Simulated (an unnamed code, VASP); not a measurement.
# CaSe: VASP beside the unnamed code

Aim: how closely do two programs agree when they are given the same cell, functional and k mesh? The cell is taken from a series of VASP runs on this material, whose earlier steps may have relaxed, scaled or displaced it; both programs get it as it stands.

Program: the unnamed code. Level of theory: plane waves, with VASP 6.6.1 beside it; relaxation of cell and atoms at PBEsol. Results are calculated unless marked as measured.

## Step 1: The structure

Symmetry: Fm-3m, No. 225, cubic system. Conventional cell: a = 5.875 Å, b = 5.875 Å, c = 5.875 Å, α = 90.00°, β = 90.00°, γ = 90.00°. Nearest to Ca lie 6 Se at 2.94 Å. Nearest to Se lie 6 Ca at 2.94 Å. Farther neighbours and most contacts between anions are not listed.

## Step 2: unnamed code: relaxation of cell and atoms, PBEsol

The unnamed code runs on its default PAW (the set named soft_2) files.

The relaxed volume is the usual yardstick between codes: its relative difference is about their pressure difference at one cell divided by the bulk modulus.

Input file input.yaml:

```yaml
crystal:
  lattice:
    - [0.0, 2.9376756604, 2.9376756604]
    - [2.9376756604, 0.0, 2.9376756604]
    - [2.9376756604, 2.9376756604, 0.0]
  atoms:
    - { symbol: Ca, position: [0.0, 0.0, 0.0] }
    - { symbol: Se, position: [0.5, 0.5, 0.5] }
hamiltonian:
  xc: pbesol
  pseudopotentials: { kind: paw }
kpoints:
  mp_grid: { grid: [10, 10, 10] }
scf:
  occupations: { method: gaussian, width: 0.05 }
relax:
  f_tol: 0.01
  max_steps: 60
  cell: { stress_tol: 0.05 }
output:
  forces: true
  stress: true
```

Command:

```console
dft run input.yaml --threads 4 --pin off --max-ram 9216MiB --backend cpu --events-out ev --progress --plain --runs-dir out
```

Numbers of over 12 decimals in the logs are rounded to 6 here.

What it wrote:

```text
Engine: dft, aarch64-unknown-linux-gnu
Pseudopotentials: kind: paw
Pseudopotential: Ca, paw, valence charge 10, recommended cutoff 420 eV (normal), Ca.paw
Pseudopotential: Se, paw, valence charge 16, recommended cutoff 420 eV (normal), Se.paw
Functional definition: PBEsol
  exchange = pbesol_x
  correlation = pbesol_c
Crystal: 2 atoms, lattice volume = 50.704 Å³
Basis set: ecut = 420 eV, 965 PW (Γ), exchange–correlation on 60×60×60 points (8 copies of the dense FFT grid, shifted against one another)
Bands: 17, of which v1, the nominal top of the filled ones, is band 13 counted from 1 (12 counted from 0)
Symmetry: 48 space group operations
Space group: Fm-3m (ITA 225), of the structure as read, at distance tolerance 3.7e-5 Å
k-points: 47 of 1000
Non-local potential: Ca, projectors of the file, l = 0: 3, l = 1: 2, l = 2: 2
Non-local potential: Se, projectors of the file, l = 0: 2, l = 1: 2, l = 2: 3, l = 3: 1
PAW form: soft (Blöchl's): semilocal exchange-correlation on the pseudo side does not see the compensation charge
PAW frozen core: Ca, regenerated for the run's functional, and the local potential with it (the file was generated under x = pbe(κ = 0.804, μ = 0.219515), c = pbe(β = 0.066725))
PAW frozen core: Se, regenerated for the run's functional, and the local potential with it (the file was generated under x = pbe(κ = 0.804, μ = 0.219515), c = pbe(β = 0.066725))
PAW one-centre angular grid: Ca, 110 points (default); XC on 64 Gauss nodes
PAW one-centre angular grid: Se, 590 points (default); XC on 64 Gauss nodes
Initial density: superposition of atomic densities (neutral atoms: chi_scale 0, normalization atom), corrected by the library's trained network
Initial wavefunctions: pseudopotential atomic-orbital guess
Functional: x = pbesol(κ = 0.804, μ = 0.123457), c = pbesol(β = 0.046)
SCF iter   1: F=—  HF=-7222.041810 eV  |F-HF|=—  |Δ(HF+E_count)|=         —  Δρ=2.81e-3  dr2=5.29e-3  ethr=1.77e-3  ⟨swp⟩=6.7  Hψ=4605  notcnv=0
preconditioner: auto → none  [insulator: Δε(μ)=1.849 eV  Ē_g=8.945 eV  σ=0.050 eV  W_gap=1.00  n_scr=14 (ndim 8)  ℏωp=14.7 eV  f_vac=0.000  D(μ)=0.00/eV (n_scr^D=0)  ε∞_Penn≈3.7]
SCF iter   2: F=—  HF=-7222.039904 eV  |F-HF|=—  |Δ(HF+E_count)|=   1.91e-3  Δρ=1.02e-3  dr2=3.46e-4  ethr=2.04e-5  ⟨swp⟩=2.5  Hψ=1779  notcnv=0
SCF iter   3: F=—  HF=-7222.039932 eV  |F-HF|=—  |Δ(HF+E_count)|=   2.78e-5  Δρ=3.61e-4  dr2=3.74e-5  ethr=1.33e-6  ⟨swp⟩=2.3  Hψ=1229  notcnv=0
SCF iter   4: F=—  HF=-7222.039943 eV  |F-HF|=—  |Δ(HF+E_count)|=   1.08e-5  Δρ=7.52e-5  dr2=1.97e-6  ethr=1.44e-7  ⟨swp⟩=2.0  Hψ=946  notcnv=0
SCF iter   5: F=—  HF=-7222.039943 eV  |F-HF|=—  |Δ(HF+E_count)|=   4.22e-8  Δρ=1.21e-5  dr2=1.31e-7  ethr=7.57e-9  ⟨swp⟩=2.3  Hψ=1395  notcnv=0
SCF iter   6: F=-7222.039943 eV  HF=-7222.039943 eV  |F-HF|=4.33e-10  |Δ(HF+E_count)|=   3.50e-8  Δρ=2.88e-6  dr2=2.65e-9  ethr=3.85e-10  ⟨swp⟩=4.0  Hψ=2331  notcnv=0
SCF 1 converged in 6 iterations: F = -7222.039943 eV  dr2 = 2.65e-9
  greatest PAW one-centre occupation: 1.000 electrons in one spin orbital (limit 2), on the Se atom at site 1 (counted from 0), in its partial waves of l = 2
relax step   1: F+E_penalty+E_count = -7222.03994264 eV  Δ(F+E_penalty+E_count) = +0.000e0 eV  max|allowed force component| = 1.019e-29 eV/Å  Δτ_max = 0.0000 Å  P = -0.185 GPa  Ω = 50.704 Å³  (6 SCF iters, dr2 threshold 1.00e-7 eV, accepted)
[...]
relax step   2: F+E_penalty+E_count = -7222.04004070 eV  Δ(F+E_penalty+E_count) = -9.806e-5 eV  max|allowed force component| = 2.925e-30 eV/Å  Δτ_max = 0.0000 Å  P = +0.076 GPa  Ω = 50.449 Å³  energy of the carried Pulay correction = +1.039e-5 eV  (4 SCF iters, dr2 threshold 8.56e-8 eV, accepted)
[...]
relax step   3: F+E_penalty+E_count = -7222.04005500 eV  Δ(F+E_penalty+E_count) = -1.430e-5 eV  max|allowed force component| = 8.546e-30 eV/Å  Δτ_max = 0.0000 Å  P = -0.000 GPa  Ω = 50.523 Å³  energy of the carried Pulay correction = +7.378e-6 eV  (4 SCF iters, dr2 threshold 1.44e-8 eV, accepted)
[...]
relax step   4: F+E_penalty+E_count = -7222.04004650 eV  Δ(F+E_penalty+E_count) = +8.499e-6 eV  max|allowed force component| = 6.147e-30 eV/Å  Δτ_max = 0.0000 Å  P = -0.000 GPa  Ω = 50.523 Å³  stress off target by 4.19e-4 GPa  SCF on the basis re-selected at this cell (its energy is not comparable with the rows above)  (4 SCF iters)
basis re-selected at this cell: Δ(F+E_penalty+E_count) = +8.499e-6 eV, ΔP = +0.000 GPa vs the last step (what re-selecting the basis moved, of the pressure what is left beyond the Pulay correction that the steps carried, after the strain that the cell walked since its last selection, with what the two solves' SCF thresholds leave and, on support functions, any second-order correction that the steps lacked; it is no m [...]
SCF converged after 4 iterations
Free energy (F): -7222.040047 eV
Harris-Foulkes:  -7222.040047 eV  (|F-HF|=0.00e0)
Internal energy: -7222.040047 eV  (E = F + TS)
E sigma→0 (E₀):  -7222.040047 eV
Fermi energy:    8.187656 eV
--- Per-component energies (eV) ---
  E_band       = -506.394152
  E_kinetic    = 398.676168
  E_local      = -3175.528265  (includes V_loc(G=0)·N_el)
  E_nonlocal   = -529.167219
  E_hartree    = 1457.973869
  E_xc         = -240.759252
  E_vxc        = -270.547891  (∫ρ·V_xc dr)
  E_paw        = -2703.987043  (= ΣΔE_a)
  E_vpaw       = 154.225865  (= ΣTr[D̂ρ^β])
  E_aug_tail   = -0.000613  (compensation charges beyond the density's cutoff)
  E_ewald      = -2430.374936
  E_core_change = 1.127245  (= ΣΔE_core)
  E_smearing   = -0.000000  (= −TS)
  E_closure    = -0.000000  (closes the sum)
  Σ components = -7222.040047   (vs F -7222.040047, Δ=0.00e0)
--- Forces (eV/Å), atoms counted from 1 ---
  atom   1  Ca    -0.00000000     0.00000000     0.00000000
  atom   2  Se     0.00000000    -0.00000000     0.00000000
  max |Σ_I F_I| component: 8.74e-30 eV/Å
--- Stress (GPa, compression-positive) ---
       -0.000419      -0.000000      -0.000000
       -0.000000      -0.000419      -0.000000
       -0.000000      -0.000000      -0.000419
  P = ⅓ Tr σ = -0.0004 GPa (-0.004 kbar)
--- Relaxed structure (3 steps of the walk, 3 accepted, 1 SCFs on fresh bases) ---
  F+E_penalty+E_count = -7222.04004650 eV   max|allowed force component| = 6.147e-30 eV/Å   (the final SCF, on the basis selected at the relaxed cell)
  cell:  # Å, volume = 50.5231 Å³
    - [0, 2.934179, 2.934179]
    - [2.934179, 0, 2.934179]
    - [2.934179, 2.934179, 0]
  atoms:
    - { symbol: Ca, position: [0, 0, 0] }
    - { symbol: Se, position: [0.5, 0.5, 0.5] }
```

Elapsed: 2.2 s, on 4 threads of Arm Neoverse V1, shared host; peak memory 0.36 GiB.

## Step 3: VASP: relaxation of cell and atoms, PBEsol

The same cell, functional, mesh and smearing now go to VASP, with its own data sets and cutoff.

Lines of VASP's logs that name or quote its potential files are left out.

Input file INCAR:

```
SYSTEM = CaSe
PREC = Accurate
ENCUT = 400
EDIFF = 1E-07
NELM = 100
ISMEAR = 0
SIGMA = 0.05
LREAL = .FALSE.
ALGO = Normal
GGA = PS
NBANDS = 14
LORBIT = 11
LWAVE = .FALSE.
LCHARG = .FALSE.
KPAR = 12
IBRION = 2
NSW = 50
ISIF = 3
EDIFFG = -0.003
```

Input file POSCAR:

```
CaSe
1.0
    0.0000000000      2.9376756604      2.9376756604
    2.9376756604      0.0000000000      2.9376756604
    2.9376756604      2.9376756604      0.0000000000
Ca Se
1 1
Direct
    0.0000000000      0.0000000000      0.0000000000
    0.5000000000      0.5000000000      0.5000000000
```

Input file KPOINTS:

```
Automatic mesh
0
Gamma
10 10 10
0 0 0
```

PAW data sets: Ca_sv and Se (PBE family, release 64).

Command:

```console
mpirun -np 12 vasp_std
```

What it wrote:

```text
[banner, memory and clock lines left out]
running   12 mpi-ranks, on    1 nodes
 distrk:  each k-point on    1 cores,   12 groups
 distr:  one band on    1 cores,    1 groups

 POSCAR found type information on POSCAR CaSe
 POSCAR found :  2 types and       2 ions
|                                                                             |
|           W    W    AA    RRRRR   N    N  II  N    N   GGGG   !!!           |
|           W    W   A  A   R    R  NN   N  II  NN   N  G    G  !!!           |
|           W    W  A    A  R    R  N N  N  II  N N  N  G       !!!           |
|           W WW W  AAAAAA  RRRRR   N  N N  II  N  N N  G  GGG   !            |
|           WW  WW  A    A  R   R   N   NN  II  N   NN  G    G                |
|           W    W  A    A  R    R  N    N  II  N    N   GGGG   !!!           |
|                                                                             |
|     For optimal performance we recommend to set                             |
|       NCORE = 2 up to number-of-cores-per-socket                            |
|     NCORE specifies how many cores store one orbital (NPAR=cpu/NCORE).      |
|     This setting can greatly improve the performance of VASP for DFT.       |
|     The default, NCORE=1 might be grossly inefficient on modern             |
|     multi-core architectures or massively parallel machines. Do your        |
|     Unfortunately you need to use the default for GW and RPA                |
|     calculations (for HF NCORE is supported but not extensively tested      |
|     yet).                                                                   |
|                                                                             |

|                                                                             |
|               ----> ADVICE to this user running VASP <----                  |
|                                                                             |
|     You enforced a specific xc type in the INCAR file but a different       |
|     [... a line on the potential file left out ...]
|     I HOPE YOU KNOW WHAT YOU ARE DOING!                                     |
|                                                                             |

 LDA part: xc-table for (Slater+PW92), standard interpolation
 POSCAR, INCAR and KPOINTS ok, starting setup
 FFT: planning ... GRIDC
 FFT: planning ... GRID_SOFT
 FFT: planning ... GRID
 WAVECAR not read
 entering main loop
       N       E                     dE             d eps       ncg     rms          rms(c)
DAV:   1     0.919475818180E+02    0.91948E+02   -0.65058E+03  1316   0.868E+02
DAV:   2    -0.637965327434E+01   -0.98327E+02   -0.94165E+02  1646   0.231E+02
DAV:   3    -0.100491627933E+02   -0.36695E+01   -0.36398E+01  1744   0.436E+01
DAV:   4    -0.102196560152E+02   -0.17049E+00   -0.17036E+00  1864   0.793E+00
DAV:   5    -0.102214880296E+02   -0.18320E-02   -0.18320E-02  1708   0.866E-01    0.429E+00
DAV:   6    -0.100884286037E+02    0.13306E+00   -0.19485E-01  1562   0.238E+00    0.253E+00
DAV:   7    -0.100720988687E+02    0.16330E-01   -0.88471E-02  1782   0.193E+00    0.716E-01
DAV:   8    -0.100726108260E+02   -0.51196E-03   -0.88614E-03  1532   0.761E-01    0.787E-02
DAV:   9    -0.100726991942E+02   -0.88368E-04   -0.54148E-04  1730   0.224E-01    0.514E-02
DAV:  10    -0.100727357673E+02   -0.36573E-04   -0.78955E-05  1646   0.575E-02    0.140E-02
DAV:  11    -0.100727379018E+02   -0.21345E-05   -0.29178E-05  1562   0.536E-02    0.571E-03
DAV:  12    -0.100727375455E+02    0.35636E-06   -0.13826E-06  1536   0.931E-03    0.366E-03
DAV:  13    -0.100727370793E+02    0.46617E-06   -0.55719E-07  1586   0.576E-03    0.121E-03
DAV:  14    -0.100727371338E+02   -0.54498E-07   -0.14047E-08   748   0.907E-04
   1 F= -.10072737E+02 E0= -.10072737E+02  d E =-.100727E+02
 curvature:   0.00 expect dE= 0.000E+00 dE for cont linesearch  0.000E+00
 trial: gam= 0.00000 g(F)=  0.258E-60 g(S)=  0.711E-08 ort = 0.000E+00 (trialstep = 0.100E+01)
 search vector abs. value=  0.721E-08
 reached required accuracy - stopping structural energy minimisation
```

OUTCAR, selected parts (step 3):

```text
ion  position               nearest neighbor table
   1  0.000  0.000  0.000-   2 2.94   2 2.94   2 2.94   2 2.94   2 2.94   2 2.94
   2  0.500  0.500  0.500-   1 2.94   1 2.94   1 2.94   1 2.94   1 2.94   1 2.94

  LATTYP: Found a face centered cubic cell.
 ALAT       =     5.8753513208

 Subroutine GETGRP returns: Found 48 space group operations
 (whereof 48 operations were pure point group operations)

The static configuration has the point symmetry O_h .

 Found     47 irreducible k-points:

   k-points           NKPTS =     47   k-points in BZ     NKDIM =     47   number of bands    NBANDS=     14

   dimension x,y,z NGX =    28 NGY =   28 NGZ =   28
   dimension x,y,z NGXF=    56 NGYF=   56 NGZF=   56

   ENCUT  =  400.0 eV  29.40 Ry    5.42 a.u.   6.77  6.77  6.77*2*pi/ulx,y,z

   NELECT =      16.0000    total number of electrons

 k-points in reciprocal lattice and weights: Automatic mesh
   0.00000000  0.00000000  0.00000000       0.001
   0.10000000  0.00000000  0.00000000       0.008
   0.20000000  0.00000000  0.00000000       0.008
   0.30000000  0.00000000  0.00000000       0.008
   0.40000000  0.00000000  0.00000000       0.008
   0.50000000  0.00000000  0.00000000       0.004
   0.10000000  0.10000000  0.00000000       0.006
   0.20000000  0.10000000  0.00000000       0.024
   0.30000000  0.10000000  0.00000000       0.024
[...]
-0.30000000  0.40000000  0.20000000       0.024
  -0.30000000  0.50000000  0.20000000       0.012

 average (electrostatic) potential at core
       1 -45.7871       2 -53.9800

 E-fermi :   2.7517

 k-point     1 :       0.0000    0.0000    0.0000
  band No.  band energies     occupation
    ...
      4     -18.0737      2.00000
      5      -9.4121      2.00000
      6       2.4849      2.00000
      7       2.4849      2.00000
      8       2.4849      2.00000
      9       5.7760      0.00000
     10       6.1231      0.00000
     11       6.1231      0.00000
     12       6.1231      0.00000
     13       6.7456      0.00000
    ...

 k-point     2 :       0.1000    0.0000    0.0000
  band No.  band energies     occupation
    ...
      4     -18.0745      2.00000
      5      -9.3475      2.00000
      6       1.9249      2.00000
      7       2.3136      2.00000
      8       2.3136      2.00000
      9       6.0144      0.00000
     10       6.2702      0.00000
     11       6.2702      0.00000
     12       6.5105      0.00000
     13       7.0224      0.00000
    ...

 k-point     3 :       0.2000    0.0000    0.0000
  band No.  band energies     occupation
    ...
      4     -18.0767      2.00000
      5      -9.1727      2.00000
      6       0.8955      2.00000
      7       1.9399      2.00000
      8       1.9399      2.00000
      9       6.0619      0.00000
     10       6.6388      0.00000
     11       6.6388      0.00000
     12       7.7018      0.00000
     13       7.7513      0.00000
    ...

  Total        0.0003134      0.0003134      0.0003134      0.0000000     -0.0000000      0.0000000
  in kB        0.0099040      0.0099040      0.0099040      0.0000000     -0.0000000      0.0000000
  external PRESSURE =       0.0099040 kB  Pullay stress =       0.0000000 kB

  energy-cutoff  :      400.00
  volume of cell :       50.70
      direct lattice vectors                 reciprocal lattice vectors
     0.000000000  2.937675660  2.937675660    -0.170202588  0.170202588  0.170202588
     2.937675660  0.000000000  2.937675660     0.170202588 -0.170202588  0.170202588
     2.937675660  2.937675660  0.000000000     0.170202588  0.170202588 -0.170202588

 POSITION                                       TOTAL-FORCE (eV/Angst)
 -----------------------------------------------------------------------------------
      0.00000      0.00000      0.00000        -0.000000     -0.000000     -0.000000
      2.93768      2.93768      2.93768         0.000000      0.000000      0.000000
 -----------------------------------------------------------------------------------
    total drift:                                0.000000      0.000000      0.000000

  FREE ENERGIE OF THE ION-ELECTRON SYSTEM (eV)
  ---------------------------------------------------
  free  energy   TOTEN  =       -10.0727371338 eV

  energy  without entropy=      -10.0727371338  energy(sigma->0) =      -10.07273713

 reached required accuracy - stopping structural energy minimisation

 total charge
# of ion       s       p       d       tot
------------------------------------------
    1        2.034   5.852   0.250   8.136
    2        1.433   2.485   0.006   3.924
--------------------------------------------------
tot          3.467   8.337   0.256  12.060

[... 3 further parts left out ...]
```

## Step 4: Differences

Known differences besides the potentials themselves: both relaxations stop at a tolerance, which leaves soft axes loose, and VASP keeps its plane-wave basis; the data sets hold 26 valence electrons in the unnamed code (default PAW (the set named soft_2) files) and 16 in VASP; the cutoff is 420 eV in the unnamed code and 400 eV in VASP; the unnamed code makes its cores anew for this functional, VASP keeps those of its PBE data sets; VASP leaves aspherical gradient terms in its spheres out (LASPH is not set), the unnamed code keeps them; the unnamed code adds a Pulay correction to the stress that steers its cell, VASP none. Total energies have different zeros and are not compared.

The two programs side by side:

| quantity | unnamed code | VASP | difference |
| --- | --- | --- | --- |
| volume (Å³) | 50.52 | 50.70 | -0.36 % |
| edge a after relaxation, in the typed setting (Å) | 4.150 | 4.154 | -0.12 % |

The walks stopped with 0.00 GPa left in the unnamed code and 0.00 GPa in VASP; each walk ends within a tolerance, so the volume difference is uncertain by about these residues over the bulk modulus, most in soft cells.

## Step 5: Summary of results

```yaml
difference_in_volume_relaxation_of_cell_and_atoms_pbesol: -0.36 %
```

The difference in volume is -0.36 % (relaxation of cell and atoms, PBEsol), within the 1.2 % picked in this series as the mark of a large difference, as far as the stopping tolerances let one tell. Such differences can come from data sets, numerical settings and the points named under the comparisons, not from the functional's error against experiment.

[Lines on the potential files, build, host, timing and source positions are cut from VASP's logs without a mark.]

[Logs are printed without paths, hosts, clocks, repeated set-up lines and the standing remarks that a program may print on its own settings, such as how far it seeks lower states.]

[Hosts, paths, dates, database ids (printed as entryN), source tags and the programs' standing remarks are cut or masked in the printed files.]
